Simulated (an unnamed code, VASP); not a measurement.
# Mg: VASP beside the unnamed code

Wanted: the spread between two codes on one cell, functional and k mesh. The cell is taken from a series of runs on this material, whose earlier steps may have relaxed, scaled, displaced or heated it; both programs get it as it stands.

Main program and level: unnamed code; plane waves, with VASP 6.6.1 beside it; PBEsol.

## Step 1: Starting point

Symmetry: P6/mmm, No. 191, hexagonal system. Conventional cell: a = 5.067 Å, b = 5.067 Å, c = 3.072 Å, α = 90.00°, β = 90.00°, γ = 120.00°. Nearest to Mg lie 11 Mg at 2.93 to 3.30 Å. Nearest to Mg lie 14 Mg at 3.07 to 3.30 Å.

As a file:

```xyz
3
Lattice="5.0670 0.0000 0.0000 -2.5335 4.3881 0.0000 0.0000 0.0000 3.0722" Properties=species:S:1:pos:R:3 pbc="T T T"
Mg    0.0000    2.9254    0.0000
Mg    0.0000    0.0000    1.5361
Mg    2.5335    1.4627    0.0000
```

## Step 2: VASP: zone-centre phonons, PBEsol

Second derivatives magnify differences that forces hide, and they need a tight electronic threshold.

Lines of VASP's logs that name or quote its potential files are left out.

Input file INCAR:

```
SYSTEM = Mg
PREC = Accurate
ENCUT = 600
EDIFF = 1E-08
NELM = 120
ISMEAR = 1
SIGMA = 0.15
LREAL = .FALSE.
ALGO = Normal
GGA = PS
NBANDS = 9
LORBIT = 11
LWAVE = .FALSE.
LCHARG = .FALSE.
ISIF = 2
IBRION = 8
LASPH = .TRUE.
GGA_COMPAT = .FALSE.
KPAR = 2
```

Input file POSCAR:

```
Mg
1.0
    5.0669738722      0.0000000000      0.0000000000
   -2.5334869361      4.3881280936      0.0000000000
    0.0000000000      0.0000000000      3.0722273197
Mg
3
Direct
    0.3333333333      0.6666666667      0.0000000000
    0.0000000000      0.0000000000      0.5000000000
    0.6666666667      0.3333333333      0.0000000000
```

Input file KPOINTS:

```
Automatic mesh
0
Gamma
9 9 12
0 0 0
```

Potentials, in the order of the species: Mg (PBE family, release 64).

On the command line:

```sh
> mpirun -np 2 vasp_std
```

Numbers of over 12 decimals in the logs are rounded to 6 here.

The program printed:

```text
[banner, memory and clock lines left out]
running    2 mpi-ranks, on    1 nodes
 distrk:  each k-point on    1 cores,    2 groups
 distr:  one band on    1 cores,    1 groups

 POSCAR found type information on POSCAR Mg
 POSCAR found :  1 types and       3 ions
|                                                                             |
|               ----> ADVICE to this user running VASP <----                  |
|                                                                             |
|     You enforced a specific xc type in the INCAR file but a different       |
|     [... a line on the potential file left out ...]
|     I HOPE YOU KNOW WHAT YOU ARE DOING!                                     |
|                                                                             |

 LDA part: xc-table for (Slater+PW92), standard interpolation
 POSCAR, INCAR and KPOINTS ok, starting setup
 FFT: planning ... GRIDC
 FFT: planning ... GRID_SOFT
 FFT: planning ... GRID
 WAVECAR not read
 entering main loop
       N       E                     dE             d eps       ncg     rms          rms(c)
DAV:   1     0.124249448903E+01    0.12425E+01   -0.20641E+03  1512   0.536E+02
DAV:   2    -0.493481877660E+01   -0.61773E+01   -0.59480E+01  1985   0.418E+01
DAV:   3    -0.503349023154E+01   -0.98671E-01   -0.98339E-01  1989   0.509E+00
DAV:   4    -0.503393917386E+01   -0.44894E-03   -0.44890E-03  1892   0.329E-01
DAV:   5    -0.503394202638E+01   -0.28525E-05   -0.28525E-05  1914   0.261E-02    0.117E+00
DAV:   6    -0.501537120661E+01    0.18571E-01   -0.11980E-03  1756   0.253E-01    0.747E-01
DAV:   7    -0.499915391282E+01    0.16217E-01   -0.49116E-03  1618   0.468E-01    0.390E-02
DAV:   8    -0.499915406682E+01   -0.15400E-06   -0.82454E-05  1890   0.472E-02    0.787E-03
DAV:   9    -0.499915241547E+01    0.16513E-05   -0.24186E-06  1843   0.957E-03    0.301E-03
DAV:  10    -0.499915305826E+01   -0.64279E-06   -0.63239E-07  1838   0.283E-03    0.224E-04
DAV:  11    -0.499915303115E+01    0.27110E-07   -0.16044E-08  1566   0.821E-04    0.116E-04
DAV:  12    -0.499915300129E+01    0.29861E-07   -0.34155E-10   900   0.113E-04    0.268E-05
DAV:  13    -0.499915299479E+01    0.64937E-08   -0.32217E-11   880   0.342E-05
   1 F= -.49991530E+01 E0= -.49996418E+01  d E =0.146647E-02
 Linear response reoptimize wavefunctions to high precision
DAV:   1    -0.499915299462E+01    0.17386E-09   -0.38174E-12   944   0.134E-05
DAV:   2    -0.499915299461E+01    0.15234E-10   -0.22025E-13   886   0.433E-06
 Linear response DOF=           4
 Linear response progress:
  Degree of freedom:   1/  4
       N       E                     dE             d eps       ncg     rms          rms(c)
RMM:   1    -0.363090646741E-02   -0.36309E-02    0.25133E-03 11498   0.270E-01
RMM:   2    -0.307365040445E-02    0.55726E-03   -0.12073E-04  8025   0.450E-02    0.239E-02
RMM:   3    -0.307841160800E-02   -0.47612E-05   -0.21075E-05  8224   0.153E-02    0.129E-02
RMM:   4    -0.311343145219E-02   -0.35020E-04   -0.11313E-05  8083   0.117E-02    0.398E-03
RMM:   5    -0.311460482303E-02   -0.11734E-05   -0.13103E-07  8354   0.345E-03    0.202E-04
RMM:   6    -0.311482374941E-02   -0.21893E-06   -0.69675E-08  8588   0.223E-04    0.119E-04
RMM:   7    -0.311504425599E-02   -0.22051E-06   -0.38148E-08  8770   0.851E-05    0.745E-06
RMM:   8    -0.311508441876E-02   -0.40163E-07   -0.11928E-08  8837   0.143E-05    0.228E-06
RMM:   9    -0.311507629369E-02    0.81251E-08   -0.10859E-08  8620   0.687E-06    0.839E-07
 first order change of Fermi-energy   0.41987E-06
 force on displaced ion       1 direction 1 :  -3.323  -0.000   0.000
 Linear response progress:
  Degree of freedom:   2/  4
       N       E                     dE             d eps       ncg     rms          rms(c)
RMM:   1    -0.141140169996E-02   -0.14114E-02   -0.10791E-03  3732   0.193E-01
RMM:   2    -0.138901954726E-02    0.22382E-04   -0.11427E-05  3310   0.193E-02    0.205E-02
RMM:   3    -0.137687117499E-02    0.12148E-04   -0.58200E-07  3437   0.734E-03    0.131E-02
RMM:   4    -0.137836331725E-02   -0.14921E-05   -0.13361E-06  3309   0.116E-02    0.710E-04
RMM:   5    -0.137865737746E-02   -0.29406E-06   -0.14029E-08  3526   0.625E-04    0.111E-04
RMM:   6    -0.137868817321E-02   -0.30796E-07   -0.20182E-10  3486   0.101E-04    0.200E-05
RMM:   7    -0.137876073476E-02   -0.72562E-07   -0.22991E-11  3611   0.222E-05    0.125E-06
RMM:   8    -0.137876189122E-02   -0.11565E-08    0.69584E-11  3465   0.637E-06    0.567E-07
 first order change of Fermi-energy  -0.12664E-04
 force on displaced ion       1 direction 3 :   0.000   0.000   0.031
 Linear response progress:
  Degree of freedom:   3/  4
       N       E                     dE             d eps       ncg     rms          rms(c)
RMM:   1    -0.414835033318E-02   -0.41484E-02   -0.28486E-03  6839   0.263E-01
RMM:   2    -0.295887000963E-02    0.11895E-02   -0.43031E-04  4901   0.464E-02    0.252E-02
RMM:   3    -0.292296326647E-02    0.35907E-04   -0.53505E-05  4954   0.159E-02    0.137E-02
RMM:   4    -0.294456368076E-02   -0.21600E-04   -0.19892E-05  4906   0.124E-02    0.407E-03
RMM:   5    -0.293980669388E-02    0.47570E-05   -0.15154E-06  5018   0.375E-03    0.226E-04
RMM:   6    -0.293995124365E-02   -0.14455E-06   -0.39389E-08  5176   0.280E-04    0.130E-04
RMM:   7    -0.294024458462E-02   -0.29334E-06    0.12181E-09  5229   0.945E-05    0.569E-06
RMM:   8    -0.294027906697E-02   -0.34482E-07   -0.11656E-08  5354   0.147E-05    0.187E-06
RMM:   9    -0.294027767268E-02    0.13943E-08   -0.22933E-08  5125   0.656E-06    0.192E-07
 first order change of Fermi-energy  -0.22301E-04
 force on displaced ion       2 direction 1 :  -1.948  -0.000   0.000
 Linear response progress:
  Degree of freedom:   4/  4
       N       E                     dE             d eps       ncg     rms          rms(c)
RMM:   1    -0.142003491272E-02   -0.14200E-02   -0.12429E-03  2658   0.196E-01
RMM:   2    -0.138968548126E-02    0.30349E-04   -0.13297E-05  2337   0.199E-02    0.198E-02
RMM:   3    -0.137883229943E-02    0.10853E-04   -0.51776E-07  2385   0.672E-03    0.126E-02
RMM:   4    -0.138028874670E-02   -0.14564E-05   -0.11266E-06  2337   0.105E-02    0.711E-04
RMM:   5    -0.138028572502E-02    0.30217E-08   -0.15967E-08  2451   0.616E-04    0.988E-05
 first order change of Fermi-energy   0.25197E-04
 force on displaced ion       2 direction 3 :  -0.000   0.000  -1.363
 Linear response finished
```

From OUTCAR (step 2):

```text
ion  position               nearest neighbor table
   1  0.333  0.667  0.000-   3 2.93   3 2.93   3 2.93   2 3.30   2 3.30   2 3.30   2 3.30   2 3.30
                             2 3.30
   2  0.000  0.000  0.500-   1 3.30   3 3.30   1 3.30   3 3.30   1 3.30   1 3.30   3 3.30   3 3.30
                             3 3.30   3 3.30   1 3.30   1 3.30
   3  0.667  0.333  0.000-   1 2.93   1 2.93   1 2.93   2 3.30   2 3.30   2 3.30   2 3.30   2 3.30
                             2 3.30

  LATTYP: Found a hexagonal cell.
 ALAT       =     5.0669738722
 C/A-ratio  =     0.6063238922

 Subroutine GETGRP returns: Found 24 space group operations
 (whereof 24 operations were pure point group operations)

The static configuration has the point symmetry D_6h.

 Found     84 irreducible k-points:

   k-points           NKPTS =     84   k-points in BZ     NKDIM =     84   number of bands    NBANDS=      9

   dimension x,y,z NGX =    40 NGY =   40 NGZ =   28
   dimension x,y,z NGXF=    80 NGYF=   80 NGZF=   56

   ENCUT  =  600.0 eV  44.10 Ry    6.64 a.u.  10.12 10.12  6.14*2*pi/ulx,y,z

   NELECT =       6.0000    total number of electrons

 k-points in reciprocal lattice and weights: Automatic mesh
   0.00000000  0.00000000  0.00000000       0.001
   0.11111111 -0.00000000  0.00000000       0.006
   0.22222222  0.00000000  0.00000000       0.006
   0.33333333 -0.00000000  0.00000000       0.006
   0.44444444  0.00000000  0.00000000       0.006
   0.11111111  0.11111111  0.00000000       0.006
   0.22222222  0.11111111  0.00000000       0.012
   0.33333333  0.11111111  0.00000000       0.012
   0.44444444  0.11111111  0.00000000       0.006
[...]
0.33333333  0.22222222  0.50000000       0.012
   0.33333333  0.33333333  0.50000000       0.002

 average (electrostatic) potential at core
       1 -38.8951       2 -38.9259       3 -38.8951

  Total       -0.0190213     -0.0190213     -0.0211295      0.0000000     -0.0000000     -0.0000000
  in kB       -0.4461385     -0.4461385     -0.4955843      0.0000000     -0.0000000     -0.0000000
  external PRESSURE =      -0.4626204 kB  Pullay stress =       0.0000000 kB

  energy-cutoff  :      600.00
  volume of cell :       68.31
      direct lattice vectors                 reciprocal lattice vectors
     5.066973872  0.000000000  0.000000000     0.197356455  0.113943802  0.000000000
    -2.533486936  4.388128094  0.000000000     0.000000000  0.227887605  0.000000000
     0.000000000  0.000000000  3.072227320     0.000000000  0.000000000  0.325496747

 POSITION                                       TOTAL-FORCE (eV/Angst)
 -----------------------------------------------------------------------------------
     -0.00000      2.92542      0.00000        -0.000000      0.000000     -0.000000
      0.00000      0.00000      1.53611        -0.000000      0.000000      0.000000
      2.53349      1.46271      0.00000         0.000000     -0.000000      0.000000
 -----------------------------------------------------------------------------------
    total drift:                               -0.000000      0.000000      0.000000

 Eigenvectors and eigenvalues of the dynamical matrix
 ----------------------------------------------------

   1 f  =    7.552071 THz    47.451062 2PiTHz  251.909974 cm-1    31.232842 meV
             X         Y         Z           dx          dy          dz
     -0.000000  2.925419  0.000000     0.707107    0.000000   -0.000000
      0.000000  0.000000  1.536114     0.000000   -0.000000   -0.000000
      2.533487  1.462709  0.000000    -0.707107   -0.000000    0.000000

   2 f  =    7.552071 THz    47.451062 2PiTHz  251.909974 cm-1    31.232842 meV
             X         Y         Z           dx          dy          dz
     -0.000000  2.925419  0.000000    -0.000000    0.707107   -0.000000
      0.000000  0.000000  1.536114     0.000000   -0.000000    0.000000
      2.533487  1.462709  0.000000     0.000000   -0.707107    0.000000

   3 f  =    5.420775 THz    34.059735 2PiTHz  180.817596 cm-1    22.418515 meV
             X         Y         Z           dx          dy          dz
     -0.000000  2.925419  0.000000    -0.408195   -0.000002    0.000000
      0.000000  0.000000  1.536114     0.816550    0.000004    0.000000
      2.533487  1.462709  0.000000    -0.408195   -0.000002   -0.000000

   4 f  =    5.420775 THz    34.059735 2PiTHz  180.817596 cm-1    22.418515 meV
             X         Y         Z           dx          dy          dz
     -0.000000  2.925419  0.000000     0.000002   -0.408195   -0.000000
      0.000000  0.000000  1.536114    -0.000004    0.816550    0.000000
      2.533487  1.462709  0.000000     0.000002   -0.408195   -0.000000

   5 f  =    4.534598 THz    28.491718 2PiTHz  151.257897 cm-1    18.753581 meV
             X         Y         Z           dx          dy          dz
     -0.000000  2.925419  0.000000     0.000000    0.000000    0.408403
      0.000000  0.000000  1.536114     0.000000    0.000000   -0.816341
      2.533487  1.462709  0.000000    -0.000000   -0.000000    0.408403

   6 f/i=    0.000500 THz     0.003141 2PiTHz    0.016673 cm-1     0.002067 meV
             X         Y         Z           dx          dy          dz
     -0.000000  2.925419  0.000000     0.573376   -0.067950   -0.000000
      0.000000  0.000000  1.536114     0.573263   -0.067937   -0.000000
      2.533487  1.462709  0.000000     0.573376   -0.067950   -0.000000

   7 f/i=    0.000500 THz     0.003141 2PiTHz    0.016673 cm-1     0.002067 meV
             X         Y         Z           dx          dy          dz
     -0.000000  2.925419  0.000000     0.067950    0.573376    0.000000
      0.000000  0.000000  1.536114     0.067937    0.573263    0.000000
      2.533487  1.462709  0.000000     0.067950    0.573376    0.000000

   8 f/i=    0.001219 THz     0.007659 2PiTHz    0.040662 cm-1     0.005041 meV
             X         Y         Z           dx          dy          dz
     -0.000000  2.925419  0.000000    -0.000000    0.000000   -0.577241
      0.000000  0.000000  1.536114    -0.000000    0.000000   -0.577570
      2.533487  1.462709  0.000000    -0.000000    0.000000   -0.577241

   9 f/i=    2.735405 THz    17.187056 2PiTHz   91.243288 cm-1    11.312721 meV
             X         Y         Z           dx          dy          dz
     -0.000000  2.925419  0.000000    -0.000000    0.000000   -0.707107
      0.000000  0.000000  1.536114    -0.000000    0.000000   -0.000000
      2.533487  1.462709  0.000000    -0.000000    0.000000    0.707107

 ELASTIC MODULI CONTR FROM IONIC RELAXATION (kBar)
 Direction    XX          YY          ZZ          XY          YZ          ZX
 --------------------------------------------------------------------------------
 XX         -54.0870     54.0870      0.0000      0.0000     -0.0000      0.0000
 YY          54.0870    -54.0870      0.0000     -0.0000      0.0000      0.0000
 ZZ           0.0000      0.0000      0.0000      0.0000      0.0000      0.0000
 XY           0.0000     -0.0000      0.0000    -54.0870     -0.0000      0.0000
 YZ          -0.0000      0.0000      0.0000     -0.0000     -0.0000      0.0000
 ZX           0.0000      0.0000      0.0000      0.0000      0.0000      0.0000
 --------------------------------------------------------------------------------
```

[end of part 1 of 2]

[Lines on the potential files, build, host, timing and source positions are cut from VASP's logs without a mark.]

[Logs are printed without paths, hosts, clocks, repeated set-up lines and the standing remarks that a program may print on its own settings, such as how far it seeks lower states.]

[Hosts, paths, dates, database ids (printed as entryN), source tags and the programs' standing remarks are cut or masked in the printed files.]

[VASP runs that did not converge can be left out without a line of their own.]
